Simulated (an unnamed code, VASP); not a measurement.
**One calculation of CsTiS2, two programs**

INCAR

```
PREC = Accurate ; ENCUT = 520
EDIFF = 1E-7 ; ISMEAR = -1
SIGMA = 0.05 ; LREAL = False
LASPH = True ; NELM = 80
ALGO = Normal ; ISIF = 2
LWAVE = False ; LCHARG = False
GGA = PE ; NBANDS = 24
```

File KPOINTS:

```
Automatic mesh
0
Gamma
  8 8 8
```

POSCAR

```
CsTiS2
1.0
    1.8270026702      1.0548204834      7.8021829490
   -1.8270026702      1.0548204834      7.8021829490
    0.0000000000     -2.1096409669      7.8021829490
Cs Ti S
1 1 2
Direct
    0.8331600000      0.8331600000      0.8331600000
    0.0024786700      0.0024786700      0.0024786700
    0.3918236700      0.3918236700      0.3918236700
    0.6125373300      0.6125373300      0.6125373300
```

input.yaml

```yaml
crystal:
  lattice:
    - [1.8270026702, 1.0548204834, 7.802182949]
    - [-1.8270026702, 1.0548204834, 7.802182949]
    - [0.0, -2.1096409669, 7.802182949]
  atoms:
    - { symbol: Cs, position: [0.83316, 0.83316, 0.83316] }
    - { symbol: Ti, position: [0.00247867, 0.00247867, 0.00247867] }
    - { symbol: S, position: [0.39182367, 0.39182367, 0.39182367] }
    - { symbol: S, position: [0.61253733, 0.61253733, 0.61253733] }
hamiltonian:
  xc: pbe
  pseudopotentials: { kind: paw }
kpoints:
  mp_grid: { grid: [8, 8, 8] }
scf:
  occupations: { method: fermi_dirac, width: 0.05 }
output:
  forces: true
  stress: true
  eigenvalues: true
```

Change from the starting cell: volume scaled by 0.94.

Alike in both runs: task single point; functional PBE; k mesh 8 × 8 × 8; occupations fermi-dirac, width 0.05 eV; no spin polarisation.

|  | VASP | unnamed code |
| --- | --- | --- |
| version | VASP 6.6.1 | unnamed code |
| potentials or method | VASP PAW PBE potentials, release 64 (Cs_sv, Ti_sv, S) | unnamed-code PAW |
| plane-wave cutoff (eV) | 520 | 420 |
| valence electrons in the cell | 33 | 33 |

The unnamed code gave:

| Item | Value |
| --- | --- |
| gap on the k mesh at the Fermi level (eV) | none |
| pressure (GPa) | 3.1 |
| largest component of the traceless stress (GPa) | 1.55 |
| rms of the force components (eV/Å) | 0.178 |

Estimate VASP's values.

gap on the k mesh at the Fermi level (eV): none; pressure (GPa): 3.3; largest component of the traceless stress (GPa): 1.55; rms of the force components (eV/Å): 0.173.

Atom by atom the forces differ by 0.005 eV/Å (rms over components). A gap of «none» marks a metal or a gap that the smearing closes.

Spin-orbit coupling is left out, which matters for the levels of Cs.

Cost of the runs:

|  | VASP | unnamed code |
| --- | --- | --- |
| wall time | not given | 4.7 s |
| run on | 1 core | 2 threads |
| processor | Intel Xeon Platinum 8375C (Ice Lake) | Arm Neoverse V2 |
| launch command | `mpirun -np 1 vasp_std > vasp.out` | `dft run input.yaml --threads 2 --pin off --max-ram 5120MiB --backend cpu --events-out ev --progress --plain --runs-dir out` |

Each run was timed once on a shared host, so it is rough. A time includes anything else that the run computed. The unnamed code was a development build. These times show the scale of the cost.
